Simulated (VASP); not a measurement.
# LiGdSe2 (R-3m) in VASP: notebook

The runs below take LiGdSe2 through single point, with PBEsol+U.

Program: VASP 6.6.1. These are calculated values, not measurements. Logs are shortened: lines on timing, memory, paths and dates and some standing lists are left out, and cuts for length are marked.

## (1) The cell of the first run

It takes space group R-3m (No. 166, trigonal). The conventional cell has a = 4.103 Å, b = 4.103 Å, c = 19.388 Å, α = 90.00°, β = 90.00°, γ = 120.00°. Li (site symmetry -3m) has 6 Se at 2.85 Å within 3.8 Å. Gd (site symmetry -3m) has 6 Se at 2.89 Å within 3.8 Å. Se (site symmetry 3m) has 3 Li at 2.85 Å and 3 Gd at 2.89 Å within 3.8 Å.

## (2) Single point, PBEsol+U, collinear spin, ferromagnetic start

The input, INCAR:

```
SYSTEM = LiGdSe2
ALGO = Normal ; EDIFF = 1E-6
ENCUT = 520 ; GGA = PS
ISIF = 2 ; ISMEAR = -1
ISPIN = 2 ; LASPH = .TRUE.
LCHARG = .TRUE. ; LDAU = .TRUE.
LDAUJ = 0 0 0 ; LDAUL = -1 3 -1
LDAUPRINT = 1 ; LDAUTYPE = 2
LDAUU = 0 1 0 ; LELF = .TRUE.
LMAXMIX = 6 ; LORBIT = 11
LREAL = .FALSE. ; LVHAR = .TRUE.
LWAVE = .FALSE. ; MAGMOM = 0 7 0 0
NBANDS = 28 ; NELM = 150
PREC = Accurate ; SIGMA = 0.05
```

The input, KPOINTS:

```
k-points
0
G
  6 6 6
  0 0 0
```

The input, POSCAR:

```
LiGdSe2
1.0
    2.0517402650      1.1845727943      6.4627941363
   -2.0517402650      1.1845727943      6.4627941363
    0.0000000000     -2.3691455886      6.4627941363
Li Gd Se
1 1 2
Direct
    0.5000000000      0.5000000000      0.5000000000
    0.0000000000      0.0000000000      0.0000000000
    0.7516470200      0.7516470200      0.7516470200
    0.2483529800      0.2483529800      0.2483529800
```

Potentials or basis: VASP PAW PBE potentials, release 64 (Li_sv, Gd, Se).

Command:

```console
$ cat potpaw_PBE.64/Li_sv/POTCAR potpaw_PBE.64/Gd/POTCAR potpaw_PBE.64/Se/POTCAR > POTCAR
$ mpirun -np 1 vasp_std > vasp.out
```

OUTCAR:

```text
SYSTEM = LiGdSe2
   EDIFF = 1E-6
   ENCUT = 520
   GGA = PS
   ISIF = 2
   ISMEAR = -1
   ISPIN = 2
   LASPH = .TRUE.
   LORBIT = 11
   LREAL = .FALSE.
   NELM = 150
   PREC = Accurate

 ion  position               nearest neighbor table
   1  0.500  0.500  0.500-
   2  0.000  0.000  0.000-   3 2.89   4 2.89   3 2.89   3 2.89   4 2.89   4 2.89
   3  0.752  0.752  0.752-   2 2.89   2 2.89   2 2.89
   4  0.248  0.248  0.248-   2 2.89   2 2.89   2 2.89

  LATTYP: Found a trigonal (rhomboedric) cell.
 ALAT       =     6.8833537515
 COS(alpha) =     0.8223052570

  Lattice vectors:

 A1 = (   2.0517402650,   1.1845727943,   6.4627941363)
 A2 = (  -2.0517402650,   1.1845727943,   6.4627941363)
 A3 = (   0.0000000000,  -2.3691455886,   6.4627941363)

Analysis of symmetry for initial positions (statically):
=====================================================================
 Subroutine PRICEL returns:
 Original cell was already a primitive cell.

 Routine SETGRP: Setting up the symmetry group for a
 trigonal (rhombohedral) supercell.

 Subroutine GETGRP returns: Found 12 space group operations
 (whereof 12 operations were pure point group operations)
 out of a pool of 12 trial point group operations.

The static configuration has the point symmetry D_3d.

Analysis of symmetry for dynamics (positions and initial velocities):
=====================================================================
 Subroutine PRICEL returns:
 Original cell was already a primitive cell.

 Routine SETGRP: Setting up the symmetry group for a
 trigonal (rhombohedral) supercell.

 Subroutine GETGRP returns: Found 12 space group operations
 (whereof 12 operations were pure point group operations)
 out of a pool of 12 trial point group operations.

The dynamic configuration has the point symmetry D_3d.

Analysis of structural, dynamic, and magnetic symmetry:
=====================================================================
 Subroutine PRICEL returns:
 Original cell was already a primitive cell.

 Routine SETGRP: Setting up the symmetry group for a
 trigonal (rhombohedral) supercell.

 Subroutine GETGRP returns: Found 12 space group operations
 (whereof 12 operations were pure point group operations)
 out of a pool of 12 trial point group operations.

The overall configuration has the point symmetry D_3d.

 Subroutine INISYM returns: Found 12 space group operations
 (whereof 12 operations are pure point group operations),
 and found     1 'primitive' translations

----------------------------------------------------------------------------------------

                                     Primitive cell

  volume of cell :      94.2444

  direct lattice vectors                    reciprocal lattice vectors
     2.051740265  1.184572794  6.462794136     0.243695563  0.140697699  0.051577279
    -2.051740265  1.184572794  6.462794136    -0.243695563  0.140697699  0.051577279
     0.000000000 -2.369145589  6.462794136     0.000000000 -0.281395398  0.051577279

  length of vectors
     6.883353751  6.883353751  6.883353751     0.286083180  0.286083180  0.286083180

  position of ions in fractional coordinates (direct lattice)
     0.500000000  0.500000000  0.500000000
     0.000000000  0.000000000  0.000000000
     0.751647020  0.751647020  0.751647020
     0.248352980  0.248352980  0.248352980

  ion indices of the primitive-cell ions
   primitive index   ion index
                 1           1
                 2           2
                 3           3
                 4           4

[... 83 lines left out ...]
   NUPDOWN=      -1.0000    fix difference up-down
   EMIN   =  10.00;   EMAX   =-10.00  energy-range for DOS
   EFERMI =   0.00;   METHOD = LEGACY
   ISMEAR =    -1;   SIGMA  =   0.05  broadening in eV -4-tet -1-fermi 0-gaus
   EFERMI_NEDOS =   21; number of points for ismear=-14 and -15
   IALGO  =     38    algorithm
   IMIX   =      4    mixing-type and parameters
     AMIX     =   0.40;   BMIX     =  1.00
     AMIX_MAG =   1.60;   BMIX_MAG =  1.00
  volume/ion in A,a.u.               =      23.56       159.00
  Fermi-wavevector in a.u.,A,eV,Ry     =   1.153881  2.180518 18.115350  1.331441
  Thomas-Fermi vector in A             =   2.290521
   LORBIT       =     11    0 simple, 1 ext, 2 COOP (PROOUT), +10 PAW based schemes
 LDA+U is selected, type is set to LDAUTYPE =  2
   angular momentum for each species LDAUL =    -1    3   -1
   U (eV)           for each species LDAUU =   0.0  1.0  0.0
   J (eV)           for each species LDAUJ =   0.0  0.0  0.0
   GGA     = PS    functional components
   LHFCALC =     F    Hartree Fock is set to
   AEXX    =    0.0000 exact exchange contribution
   IVDW    =     0    specifies the selected vdW correction
   LEPSILON=     F    determine dielectric tensor
   LRPA    =     F    only Hartree local field effects (RPA)
 spin polarized calculation
  energy-cutoff  :      520.00
  volume of cell :       94.24
[... 36 lines left out ...]
  o =  0.0290  v =  0.0000  0.0000  0.0000  0.0000  0.0000  0.0000  0.0000 -0.7566 -0.0000 -0.0000  0.6538 -0.0000 -0.0000  0.0000      0.0000  0.0000  0.0000  0.0000  0.0000  0.0000  0.0000  0.0000  0.0000  0.0000  0.0000  0.0000  0.0000  0.0000
  o =  0.9883  v = -0.6752 -0.0000 -0.0000 -0.7376 -0.0000 -0.0000 -0.0000  0.0000  0.0000  0.0000  0.0000  0.0000  0.0000  0.0000      0.0000  0.0000  0.0000  0.0000  0.0000  0.0000  0.0000  0.0000  0.0000  0.0000  0.0000  0.0000  0.0000  0.0000
  o =  0.9885  v = -0.0000 -0.0000  0.0000 -0.0000  0.0000 -0.0000  1.0000  0.0000  0.0000  0.0000  0.0000  0.0000  0.0000  0.0000      0.0000  0.0000  0.0000  0.0000  0.0000  0.0000  0.0000  0.0000  0.0000  0.0000  0.0000  0.0000  0.0000  0.0000
  o =  0.9886  v =  0.0000  0.0000 -0.9890  0.0000 -0.0000  0.1481  0.0000  0.0000  0.0000  0.0000  0.0000  0.0000  0.0000  0.0000      0.0000  0.0000  0.0000  0.0000  0.0000  0.0000  0.0000  0.0000  0.0000  0.0000  0.0000  0.0000  0.0000  0.0000
  o =  0.9886  v = -0.0000  0.1481  0.0000 -0.0000 -0.9890 -0.0000  0.0000  0.0000  0.0000  0.0000  0.0000  0.0000  0.0000  0.0000      0.0000  0.0000  0.0000  0.0000  0.0000  0.0000  0.0000  0.0000  0.0000  0.0000  0.0000  0.0000  0.0000  0.0000
  o =  0.9892  v = -0.0000  0.0002  0.1481 -0.0000  0.0000  0.9890 -0.0000  0.0000  0.0000  0.0000  0.0000  0.0000  0.0000  0.0000      0.0000  0.0000  0.0000  0.0000  0.0000  0.0000  0.0000  0.0000  0.0000  0.0000  0.0000  0.0000  0.0000  0.0000
  o =  0.9892  v = -0.0000 -0.9890  0.0000 -0.0000 -0.1481  0.0002  0.0000  0.0000  0.0000  0.0000  0.0000  0.0000  0.0000  0.0000      0.0000  0.0000  0.0000  0.0000  0.0000  0.0000  0.0000  0.0000  0.0000  0.0000  0.0000  0.0000  0.0000  0.0000
  o =  0.9900  v = -0.7376 -0.0000  0.0000  0.6752  0.0000 -0.0000 -0.0000  0.0000  0.0000  0.0000  0.0000  0.0000  0.0000  0.0000      0.0000  0.0000  0.0000  0.0000  0.0000  0.0000  0.0000  0.0000  0.0000  0.0000  0.0000  0.0000  0.0000  0.0000

 number of electron      32.9999997 magnetization       6.9997666

 Free energy of the ion-electron system (eV)
  ---------------------------------------------------
  ext. energy  EPLUGINS =         0.00000000
  ---------------------------------------------------
  free energy    TOTEN  =       -28.41753322 eV

  energy without entropy =      -28.41753308  energy(sigma->0) =      -28.41753315

 E-fermi :   2.9136     XC(G=0):  -9.4789

 val. band max:        2.3731559065   @ k =   0.0000   0.0000   0.0000
 cond. band min:       3.5119306004   @ k =   0.5000   0.5000   0.0000
 fundamental gap:      1.1387746939
 Fermi energy:         2.9136036421

 spin component 1

 k-point     1 :       0.0000    0.0000    0.0000
  band No.  band energies     occupation
      1     -42.7192      1.00000
      2     -42.2706      1.00000
      3     -19.7207      1.00000
      4     -19.5706      1.00000
      5     -19.5706      1.00000
      6     -10.0385      1.00000
[... 1481 lines left out ...]
     27       9.2372      0.00000
     28      10.0024      0.00000

 [... further k-points ...]

------------------------ aborting loop because EDIFF is reached ----------------------------------------

  FORCE on cell =-STRESS in cart. coord.  units (eV):
  Direction    XX          YY          ZZ          XY          YZ          ZX
  --------------------------------------------------------------------------------------
  -------------------------------------------------------------------------------------
  Total       -1.0620354     -1.0620354     -0.9595840      0.0000000      0.0000000      0.0000000
  in kB      -18.0548492    -18.0548492    -16.3131516      0.0000000      0.0000000      0.0000000
  external PRESSURE =     -17.4742833 kB  Pullay stress =       0.0000000 kB

 VOLUME and BASIS-vectors are now :
 -----------------------------------------------------------------------------
  energy-cutoff  :      520.00
  volume of cell :       94.24
      direct lattice vectors                 reciprocal lattice vectors
     2.051740265  1.184572794  6.462794136     0.243695563  0.140697699  0.051577279
    -2.051740265  1.184572794  6.462794136    -0.243695563  0.140697699  0.051577279
     0.000000000 -2.369145589  6.462794136     0.000000000 -0.281395398  0.051577279

 POSITION                                       TOTAL-FORCE (eV/Angst)
 -----------------------------------------------------------------------------------
      0.00000      0.00000      9.69419         0.000000      0.000000      0.000000
      0.00000      0.00000      0.00000         0.000000      0.000000      0.000000
      0.00000      0.00000     14.57322        -0.000000     -0.000000     -0.114515
      0.00000      0.00000      4.81516        -0.000000      0.000000      0.114515
 -----------------------------------------------------------------------------------
    total drift:                               -0.000000     -0.000000      0.000000

  FREE ENERGIE OF THE ION-ELECTRON SYSTEM (eV)
  ---------------------------------------------------
  free  energy   TOTEN  =       -28.4175332234 eV

  energy  without entropy=      -28.4175330805  energy(sigma->0) =      -28.41753315

 total charge

# of ion       s       p       d       f       tot
--------------------------------------------------
    1        2.004   0.035   0.000   0.000   2.039
    2        2.028   5.613   0.474   7.010  15.126
    3        1.442   2.447   0.012   0.000   3.900
    4        1.442   2.447   0.012   0.000   3.900
--------------------------------------------------
tot          6.916  10.542   0.497   7.010  24.966

 magnetization (x)

# of ion       s       p       d       f       tot
--------------------------------------------------
    1       -0.000  -0.000   0.000   0.000  -0.001
    2       -0.003  -0.073   0.056   6.823   6.803
    3       -0.001  -0.015   0.001   0.000  -0.015
    4       -0.001  -0.015   0.001   0.000  -0.015
--------------------------------------------------
tot         -0.006  -0.103   0.058   6.823   6.773
```

Wall time 11 min (1 thread of Intel Xeon Platinum 8488C (Sapphire Rapids), shared host); peak memory 0.56 GiB.

What came out:

```yaml
Free_energy: -28.4175 eV
Largest_force: 0.115 eV/Å
Band_gap_on_the_k_mesh: 1.14 eV (least direct gap 1.48 eV)
Net_moment: 7.00 μB per cell
Site_moments: Li -0.00; Gd +6.80; Se -0.01 μB
Valence_electrons_inside_the_program's_atomic_spheres: Li 2.04; Gd 15.13; Se 3.90
```

Forces on the atoms (eV/Å):
```
Li   0.000  0.000  0.000
Gd   0.000  0.000  0.000
Se   0.000  0.000 -0.115
Se   0.000  0.000  0.115
```

Levels at points of the mesh, in eV from the valence-band top:
Spin up:
```tsv
k point	band 18	band 19	band 20	band 21	band 22	band 23
(0.00, 0.00, 0.00)	-0.20	-0.20	0.00	2.45	2.45	2.90
(0.50, 0.00, 0.00)	-2.18	-1.37	-0.81	1.80	4.20	4.31
(0.50, 0.50, 0.00)	-1.53	-1.35	-1.14	1.14	4.17	4.26
(0.50, 0.50, 0.50)	-1.89	-0.37	-0.37	2.36	2.49	2.49
```
Spin down:
| k point | band 10 | band 11 | band 12 | band 13 | band 14 | band 15 | band 16 | band 17 |
| --- | --- | --- | --- | --- | --- | --- | --- | --- |
| (0.00, 0.00, 0.00) | -1.83 | -0.54 | -0.54 | -0.40 | 1.48 | 1.57 | 1.57 | 1.66 |
| (0.50, 0.00, 0.00) | -2.58 | -2.06 | -1.32 | -0.92 | 1.51 | 1.51 | 1.55 | 1.58 |
| (0.50, 0.50, 0.00) | -1.65 | -1.44 | -1.40 | -1.28 | 1.47 | 1.51 | 1.55 | 1.57 |
| (0.50, 0.50, 0.50) | -1.72 | -1.72 | -0.68 | -0.68 | 1.47 | 1.57 | 1.57 | 1.66 |

Eigenvalues of the final occupation matrices:
```tsv
site	spin	trace	eigenvalues
site 2 f	1	6.92	0.99 0.99 0.99 0.99 0.99 0.99 0.99
site 2 f	2	0.09	0.00 0.01 0.01 0.01 0.02 0.02 0.03
```

Caveat: the cutoff is under 1.25 times the usual one of these potentials, so pressure, stress and relaxed cells hold a basis-set (Pulay) error; the PAW data sets were made with another functional, which shifts forces and pressure a little; spin-orbit coupling is left out, which moves the levels of the heavy elements; a cell with one magnetic atom can't hold antiferromagnetic order, which such compounds often take. The state reached can hang on the start; a lower one may exist.

## (3) Single point, PBEsol+U, collinear spin, ferromagnetic start

The input, INCAR:

```
  PREC = Accurate
  ENCUT = 520
  EDIFF = 1E-6
  ISMEAR = -1
  SIGMA = 0.05
  LREAL = F
  LASPH = T
  NELM = 150
  ALGO = Normal
  ISIF = 2
  LWAVE = F
  LCHARG = T
  ISPIN = 2
  MAGMOM = 0 7 0 0
  LORBIT = 11
  LMAXMIX = 6
  LDAU = T
  LDAUTYPE = 2
  LDAUL = -1 3 -1
  LDAUU = 0 1 0
  LDAUJ = 0 0 0
  LDAUPRINT = 1
  GGA = PS
  LELF = T
  LVHAR = T
  NBANDS = 28
```

The input, KPOINTS:

```
Automatic mesh
0
Gamma
  6 6 6
```

POSCAR is that of step 2.

Potentials or basis: VASP PAW PBE potentials, release 64 (Li_sv, Gd, Se).

Command:

```console
$ cat potpaw_PBE.64/Li_sv/POTCAR potpaw_PBE.64/Gd/POTCAR potpaw_PBE.64/Se/POTCAR > POTCAR
$ mpirun -np 1 vasp_std > vasp.out
```

It took 12 min on 1 thread of Intel Xeon Platinum 8488C (Sapphire Rapids), shared host; peak memory 0.57 GiB.

It converged, with:

```yaml
Free_energy: -28.4175 eV
Largest_force: 0.115 eV/Å
Band_gap_on_the_k_mesh: 1.14 eV (least direct gap 1.48 eV)
Net_moment: 7.00 μB per cell
Site_moments: Li -0.00; Gd +6.80; Se -0.01 μB
Valence_electrons_inside_the_program's_atomic_spheres: Li 2.04; Gd 15.13; Se 3.90
```

Forces in eV/Å, atoms in the order of the input:
```
Li   0.000  0.000  0.000
Gd   0.000  0.000  0.000
Se   0.000  0.000 -0.115
Se   0.000  0.000  0.115
```

Levels at points of the mesh, in eV from the valence-band top:
Spin up:
```csv
k point,band 18,band 19,band 20,band 21,band 22,band 23
"(0.00, 0.00, 0.00)",-0.20,-0.20,0.00,2.45,2.45,2.90
"(0.50, 0.00, 0.00)",-2.18,-1.37,-0.81,1.80,4.20,4.31
"(0.50, 0.50, 0.00)",-1.53,-1.35,-1.14,1.14,4.17,4.26
"(0.50, 0.50, 0.50)",-1.89,-0.37,-0.37,2.36,2.49,2.49
```
Spin down:
```csv
k point,band 11,band 12,band 13,band 14,band 15,band 16
"(0.00, 0.00, 0.00)",-0.54,-0.54,-0.40,1.48,1.57,1.57
"(0.50, 0.00, 0.00)",-2.06,-1.32,-0.92,1.51,1.51,1.55
"(0.50, 0.50, 0.00)",-1.44,-1.40,-1.28,1.47,1.51,1.55
"(0.50, 0.50, 0.50)",-1.72,-0.68,-0.68,1.47,1.57,1.57
```

Eigenvalues of the final occupation matrices:
| site | spin | trace | eigenvalues |
| --- | --- | --- | --- |
| site 2 f | 1 | 6.92 | 0.99 0.99 0.99 0.99 0.99 0.99 0.99 |
| site 2 f | 2 | 0.09 | 0.00 0.01 0.01 0.01 0.02 0.02 0.03 |

Caveat: the cutoff is under 1.25 times the usual one of these potentials, so pressure, stress and relaxed cells hold a basis-set (Pulay) error; the PAW data sets were made with another functional, which shifts forces and pressure a little; spin-orbit coupling is left out, which moves the levels of the heavy elements; a cell with one magnetic atom can't hold antiferromagnetic order, which such compounds often take.

## (4) Single point, PBEsol+U, collinear spin, ferromagnetic start

Edit INCAR of step 3 so:

```diff
@@ -11,3 +11,3 @@
   LWAVE = F
-  LCHARG = T
+  LCHARG = F
   ISPIN = 2
@@ -19,3 +19,3 @@
   LDAUL = -1 3 -1
-  LDAUU = 0 1 0
+  LDAUU = 0 5 0
   LDAUJ = 0 0 0
@@ -23,4 +23,2 @@
   GGA = PS
-  LELF = T
-  LVHAR = T
   NBANDS = 28
```

The input, KPOINTS:

```
regular mesh
0
Gamma
  6 6 6
```

POSCAR is that of step 3.

Command:

```console
$ cat potpaw_PBE.64/Li_sv/POTCAR potpaw_PBE.64/Gd/POTCAR potpaw_PBE.64/Se/POTCAR > POTCAR
$ mpirun -np 1 vasp_std > vasp.out
```

It took 11 min on 1 thread of Intel Xeon Platinum 8488C (Sapphire Rapids), shared host; peak memory 0.59 GiB.

Results (log left out):

* Free energy: -28.1558 eV
* Largest force: 0.064 eV/Å
* Band gap on the k mesh: 1.13 eV (least direct gap 2.26 eV)
* Net moment: 7.00 μB per cell
* Site moments: Li -0.00; Gd +6.87; Se -0.03 μB
* Valence electrons inside the program's atomic spheres: Li 2.04; Gd 15.11; Se 3.90

Forces on the atoms (eV/Å):
```
Li   0.000  0.000  0.000
Gd   0.000  0.000  0.000
Se   0.000  0.000 -0.064
Se   0.000  0.000  0.064
```

Levels at points of the mesh, in eV from the valence-band top:
Spin up:
| k point | band 17 | band 18 | band 19 | band 20 | band 21 | band 22 | band 23 | band 24 |
| --- | --- | --- | --- | --- | --- | --- | --- | --- |
| (0.00, 0.00, 0.00) | -1.96 | -0.20 | -0.20 | 0.00 | 2.41 | 2.41 | 2.88 | 3.20 |
| (0.50, 0.00, 0.00) | -2.65 | -2.15 | -1.35 | -0.80 | 1.78 | 4.14 | 4.25 | 4.79 |
| (0.50, 0.50, 0.00) | -1.78 | -1.50 | -1.34 | -1.13 | 1.13 | 4.18 | 4.19 | 4.26 |
| (0.50, 0.50, 0.50) | -1.87 | -1.87 | -0.37 | -0.37 | 2.35 | 2.45 | 2.45 | 4.60 |
Spin down:
```csv
k point,band 11,band 12,band 13,band 14,band 15,band 16
"(0.00, 0.00, 0.00)",-0.38,-0.38,-0.22,3.07,3.07,3.13
"(0.50, 0.00, 0.00)",-2.05,-1.28,-0.84,2.28,3.20,3.26
"(0.50, 0.50, 0.00)",-1.39,-1.38,-1.20,1.56,3.08,3.25
"(0.50, 0.50, 0.50)",-1.71,-0.54,-0.54,2.81,3.12,3.12
```

Eigenvalues of the final occupation matrices:
| site | spin | trace | eigenvalues |
| --- | --- | --- | --- |
| site 2 f | 1 | 6.94 | 0.99 0.99 0.99 0.99 0.99 0.99 0.99 |
| site 2 f | 2 | 0.04 | 0.00 0.00 0.00 0.00 0.01 0.01 0.01 |

Caveat: the cutoff is under 1.25 times the usual one of these potentials, so pressure, stress and relaxed cells hold a basis-set (Pulay) error; the PAW data sets were made with another functional, which shifts forces and pressure a little; spin-orbit coupling is left out, which moves the levels of the heavy elements; a cell with one magnetic atom can't hold antiferromagnetic order, which such compounds often take.
